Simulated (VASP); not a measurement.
# Mg (P6_3/mmc) in VASP: single point with PBE0

Aim: the single point of Mg with PBE0.

All numbers are computed with VASP 6.6.1; they aren't measurements. Logs are shortened: lines on timing, memory, paths and dates and some standing lists are left out, and cuts for length are marked.

## Step 1: The cell of the first run

The structure is hexagonal, space group P6_3/mmc (No. 194). The conventional cell has a = 3.192 Å, b = 3.192 Å, c = 5.201 Å, α = 90.00°, β = 90.00°, γ = 120.00°. Mg (site symmetry -6m2) has 12 Mg at 3.19 Å within 4.2 Å.

## Step 2: Single point, PBE0

File POSCAR:

```
Mg
1.0
    3.1915744136      0.0000000000      0.0000000000
   -1.5957872068      2.7639845203      0.0000000000
    0.0000000000      0.0000000000      5.2012862404
Mg
2
Direct
    0.3333333333      0.6666666667      0.2500000000
    0.6666666667      0.3333333333      0.7500000000
```

File INCAR.step1:

```
SYSTEM = Mg
PREC     = Accurate       ! precision mode
ENCUT    = 520            ! plane-wave cutoff, eV
EDIFF    = 1E-5           ! SCF threshold, eV
ISMEAR   = -1             ! smearing method
SIGMA    = 0.05           ! smearing width, eV
LREAL    = .FALSE.        ! projectors in reciprocal space
LASPH    = .TRUE.         ! aspherical terms in the spheres
NELM     = 80             ! most SCF steps
ALGO     = Normal         ! electronic algorithm
ISIF     = 2              ! what is computed and relaxed
LWAVE    = .TRUE.         ! write WAVECAR
GGA      = PE             ! functional
NBANDS   = 9              ! bands
LUSENCCL = .FALSE.
```

File INCAR.step2:

```
SYSTEM = Mg
PREC     = Accurate       ! precision mode
ENCUT    = 520            ! plane-wave cutoff, eV
EDIFF    = 1E-6           ! SCF threshold, eV
ISMEAR   = -1             ! smearing method
SIGMA    = 0.05           ! smearing width, eV
LREAL    = .FALSE.        ! projectors in reciprocal space
LASPH    = .TRUE.         ! aspherical terms in the spheres
NELM     = 80             ! most SCF steps
ALGO     = Normal         ! electronic algorithm
ISIF     = 2              ! what is computed and relaxed
LWAVE    = .FALSE.        ! write WAVECAR
LCHARG   = .TRUE.         ! write CHGCAR
GGA      = PE             ! functional
LHFCALC  = .TRUE.         ! exact exchange
AEXX     = 0.25           ! exact-exchange fraction
PRECFOCK = Normal       
LELF     = .TRUE.         ! ELF
LVHAR    = .TRUE.       
ISTART   = 1            
NBANDS   = 9              ! bands
LUSENCCL = .FALSE.
```

File KPOINTS:

```
Automatic mesh
0
G
  8 8 5
  0 0 0
```

Potentials or basis: VASP PAW PBE potentials, release 64 (Mg).

Launch:

```bash
> cat potpaw_PBE.64/Mg/POTCAR > POTCAR
> cp INCAR.step1 INCAR
> mpirun -np 1 vasp_std > vasp.out
> cp INCAR.step2 INCAR
> mpirun -np 1 vasp_std > vasp.out
```

OUTCAR:

```text
SYSTEM = Mg
   PREC = Accurate
   ENCUT = 520
   EDIFF = 1E-6
   ISMEAR = -1
   LREAL = .FALSE.
   LASPH = .TRUE.
   NELM = 80
   ISIF = 2
   GGA = PE
   LHFCALC = .TRUE.
   AEXX = 0.25
   PRECFOCK = Normal
   ISTART = 1

 ion  position               nearest neighbor table
   1  0.333  0.667  0.250-   2 3.19   2 3.19   2 3.19   2 3.19   2 3.19   2 3.19
   2  0.667  0.333  0.750-   1 3.19   1 3.19   1 3.19   1 3.19   1 3.19   1 3.19

  LATTYP: Found a hexagonal cell.
 ALAT       =     3.1915744136
 C/A-ratio  =     1.6296929247

  Lattice vectors:

 A1 = (   3.1915744136,   0.0000000000,   0.0000000000)
 A2 = (  -1.5957872068,   2.7639845203,   0.0000000000)
 A3 = (   0.0000000000,   0.0000000000,   5.2012862404)

Analysis of symmetry for initial positions (statically):
=====================================================================
 Subroutine PRICEL returns:
 Original cell was already a primitive cell.

 Routine SETGRP: Setting up the symmetry group for a
 hexagonal supercell.

 Subroutine GETGRP returns: Found 24 space group operations
 (whereof 12 operations were pure point group operations)
 out of a pool of 24 trial point group operations.

The static configuration has the point symmetry D_3d.
 The point group associated with its full space group is D_6h.

Analysis of symmetry for dynamics (positions and initial velocities):
=====================================================================
 Subroutine PRICEL returns:
 Original cell was already a primitive cell.

 Routine SETGRP: Setting up the symmetry group for a
 hexagonal supercell.

 Subroutine GETGRP returns: Found 24 space group operations
 (whereof 12 operations were pure point group operations)
 out of a pool of 24 trial point group operations.

The dynamic configuration has the point symmetry D_3d.
 The point group associated with its full space group is D_6h.

 Subroutine INISYM returns: Found 24 space group operations
 (whereof 12 operations are pure point group operations),
 and found     1 'primitive' translations

----------------------------------------------------------------------------------------

                                     Primitive cell

  volume of cell :      45.8830

  direct lattice vectors                    reciprocal lattice vectors
     3.191574414  0.000000000  0.000000000     0.313324983  0.180898263 -0.000000000
    -1.595787207  2.763984520  0.000000000     0.000000000  0.361796527  0.000000000
     0.000000000  0.000000000  5.201286240     0.000000000 -0.000000000  0.192260136

[... 98 lines left out ...]
   ISMEAR =    -1;   SIGMA  =   0.05  broadening in eV -4-tet -1-fermi 0-gaus
   EFERMI_NEDOS =   21; number of points for ismear=-14 and -15
   IALGO  =     38    algorithm
   IMIX   =      1    mixing-type and parameters
     AMIX     =   0.40;   BMIX     =  1.00
     AMIX_MAG =   1.60;   BMIX_MAG =  1.00
  volume/ion in A,a.u.               =      22.94       154.82
  Fermi-wavevector in a.u.,A,eV,Ry     =   0.725902  1.371755  7.169359  0.526933
  Thomas-Fermi vector in A             =   1.816740
   LORBIT       =      0    0 simple, 1 ext, 2 COOP (PROOUT), +10 PAW based schemes
   GGA     = PE    functional components
   LHFCALC =     T    Hartree Fock is set to
   PRECFOCK=normal    Normal, Fast or Accurate (Low or Medium for compatibility)
   ENCUT4O =  -1.0   cutoff for four orbital integrals eV
   NKREDX  =     1    reduce k-point grid by
   NKREDY  =     1    reduce k-point grid by
   NKREDZ  =     1    reduce k-point grid by
   AEXX    =    0.2500 exact exchange contribution
   HFSCREEN=    0.0000 screening length (either q_TF or 0.3 A-1)
   HFSCREENC=   0.0000 screening length for correlation (either q_TF or 0.3 A-1)
   ENCUTFOCK=  -1.0 apply spherical cutoff to Coloumb kernel
   IVDW    =     0    specifies the selected vdW correction
   LEPSILON=     F    determine dielectric tensor
   LRPA    =     F    only Hartree local field effects (RPA)
 non-spin polarized calculation
  energy-cutoff  :      520.00
  volume of cell :       45.88
 maximum number of plane-waves:      1256
 NGX is ok and might be reduce to    24
  NGX = 18; NGY = 18; NGZ = 30

 number of electron       4.0000000 magnetization

 Free energy of the ion-electron system (eV)
  ---------------------------------------------------
  ext. energy  EPLUGINS =         0.00000000
  ---------------------------------------------------
  free energy    TOTEN  =        -3.10604598 eV

  energy without entropy =       -3.10474758  energy(sigma->0) =       -3.10539678

 E-fermi :   2.5471     XC(G=0):  -6.6992

 val. band max:        2.4138046715   @ k =   0.5000   0.0000   0.4000
 cond. band min:       2.8450567816   @ k =   0.5000   0.0000   0.4000
 fundamental gap:      0.4312521100
 Fermi energy:         2.5471290753

 k-point     1 :       0.0000    0.0000    0.0000
  band No.  band energies     occupation
      1      -5.8536      2.00000
      2       0.3201      2.00000
      3       0.9009      2.00000
      4      14.7936      0.00000
      5      14.7936      0.00000
      6      14.9589      0.00000
      7      14.9589      0.00000
      8      15.6317      0.00000
      9      17.3481      0.00000
[... 265 lines left out ...]
 k-point    24 :       0.3750    0.0000    0.4000
  band No.  band energies     occupation
      1      -1.6451      2.00000
      2      -0.3632      2.00000
      3       4.5368      0.00000
      4       5.7041      0.00000
      5       9.6166      0.00000
      6      11.6429      0.00000
      7      11.9207      0.00000
      8      12.6185      0.00000
      9      13.2970      0.00000

 [... further k-points ...]

------------------------ aborting loop because EDIFF is reached ----------------------------------------

  FORCE on cell =-STRESS in cart. coord.  units (eV):
  Direction    XX          YY          ZZ          XY          YZ          ZX
  --------------------------------------------------------------------------------------
  -------------------------------------------------------------------------------------
  Total       -0.1946376     -0.1946376      0.0054581      0.0000000      0.0000000      0.0000000
  in kB       -6.7965120     -6.7965120      0.1905889      0.0000000      0.0000000      0.0000000
  external PRESSURE =      -4.4674784 kB  Pullay stress =       0.0000000 kB

 VOLUME and BASIS-vectors are now :
 -----------------------------------------------------------------------------
  energy-cutoff  :      520.00
  volume of cell :       45.88
      direct lattice vectors                 reciprocal lattice vectors
     3.191574414  0.000000000  0.000000000     0.313324983  0.180898263 -0.000000000
    -1.595787207  2.763984520  0.000000000     0.000000000  0.361796527  0.000000000
     0.000000000  0.000000000  5.201286240     0.000000000 -0.000000000  0.192260136

 POSITION                                       TOTAL-FORCE (eV/Angst)
 -----------------------------------------------------------------------------------
     -0.00000      1.84266      1.30032         0.000000      0.000000     -0.000000
      1.59579      0.92133      3.90096        -0.000000     -0.000000      0.000000
 -----------------------------------------------------------------------------------
    total drift:                               -0.000000     -0.000000     -0.000000

  FREE ENERGIE OF THE ION-ELECTRON SYSTEM (eV)
  ---------------------------------------------------
  free  energy   TOTEN  =        -3.1060459813 eV

  energy  without entropy=       -3.1047475767  energy(sigma->0) =       -3.10539678
```

OUTCAR.step1:

```text
SYSTEM = Mg
   PREC = Accurate
   ENCUT = 520
   EDIFF = 1E-5
   ISMEAR = -1
   LREAL = .FALSE.
[... 513 lines left out ...]
     -0.00000      1.84266      1.30032         0.000000     -0.000000      0.000000
      1.59579      0.92133      3.90096        -0.000000      0.000000      0.000000
 -----------------------------------------------------------------------------------
    total drift:                               -0.000000      0.000000     -0.000000

  FREE ENERGIE OF THE ION-ELECTRON SYSTEM (eV)
  ---------------------------------------------------
  free  energy   TOTEN  =        -3.0421444378 eV

  energy  without entropy=       -3.0371871561  energy(sigma->0) =       -3.03966580
```

OSZICAR.step1:

```text
N       E                     dE             d eps       ncg     rms          rms(c)
DAV:   1    -0.550906176666E+00   -0.55091E+00   -0.12941E+03   540   0.310E+02
DAV:   2    -0.301678236521E+01   -0.24659E+01   -0.23554E+01   738   0.264E+01
DAV:   3    -0.305532105620E+01   -0.38539E-01   -0.38434E-01   755   0.271E+00
DAV:   4    -0.305543295291E+01   -0.11190E-03   -0.11189E-03   659   0.134E-01
DAV:   5    -0.305543352501E+01   -0.57210E-06   -0.57192E-06   715   0.978E-03    0.953E-01
DAV:   6    -0.304946367144E+01    0.59699E-02   -0.60551E-04   620   0.191E-01    0.611E-01
DAV:   7    -0.304213357032E+01    0.73301E-02   -0.23274E-03   579   0.331E-01    0.336E-02
DAV:   8    -0.304214564487E+01   -0.12075E-04   -0.15712E-05   754   0.236E-02    0.756E-03
DAV:   9    -0.304214443784E+01    0.12070E-05   -0.12142E-06   324   0.534E-03
   1 F= -.30421444E+01 E0= -.30396658E+01  d E =-.495728E-02
```

Run time: 42 min. Hardware: 1 × NVIDIA H100 80GB with 1 thread of AMD EPYC 7R13 (Zen 3), shared host; peak memory 1.3 GiB.

Results:

```yaml
Free_energy: -3.1060 eV
Pressure: -0.4 GPa
Band_gap_on_the_k_mesh: zero (bands 2 and 3 overlap by 3.08 eV)
```

Levels at points of the mesh, in eV from the Fermi level:
| k point | band 1 | band 2 | band 3 | band 4 | band 5 | band 6 |
| --- | --- | --- | --- | --- | --- | --- |
| (0.00, 0.00, 0.00) | -8.40 | -2.23 | -1.65 | 12.25 | 12.25 | 12.41 |
| (0.50, 0.00, 0.00) | -2.75 | -2.71 | 3.45 | 3.79 | 4.12 | 4.56 |

Caveat: the PAW data sets were made with another functional, which shifts forces and pressure a little.

The gap in the log of VASP goes by the Fermi energy; the results here count the filled bands.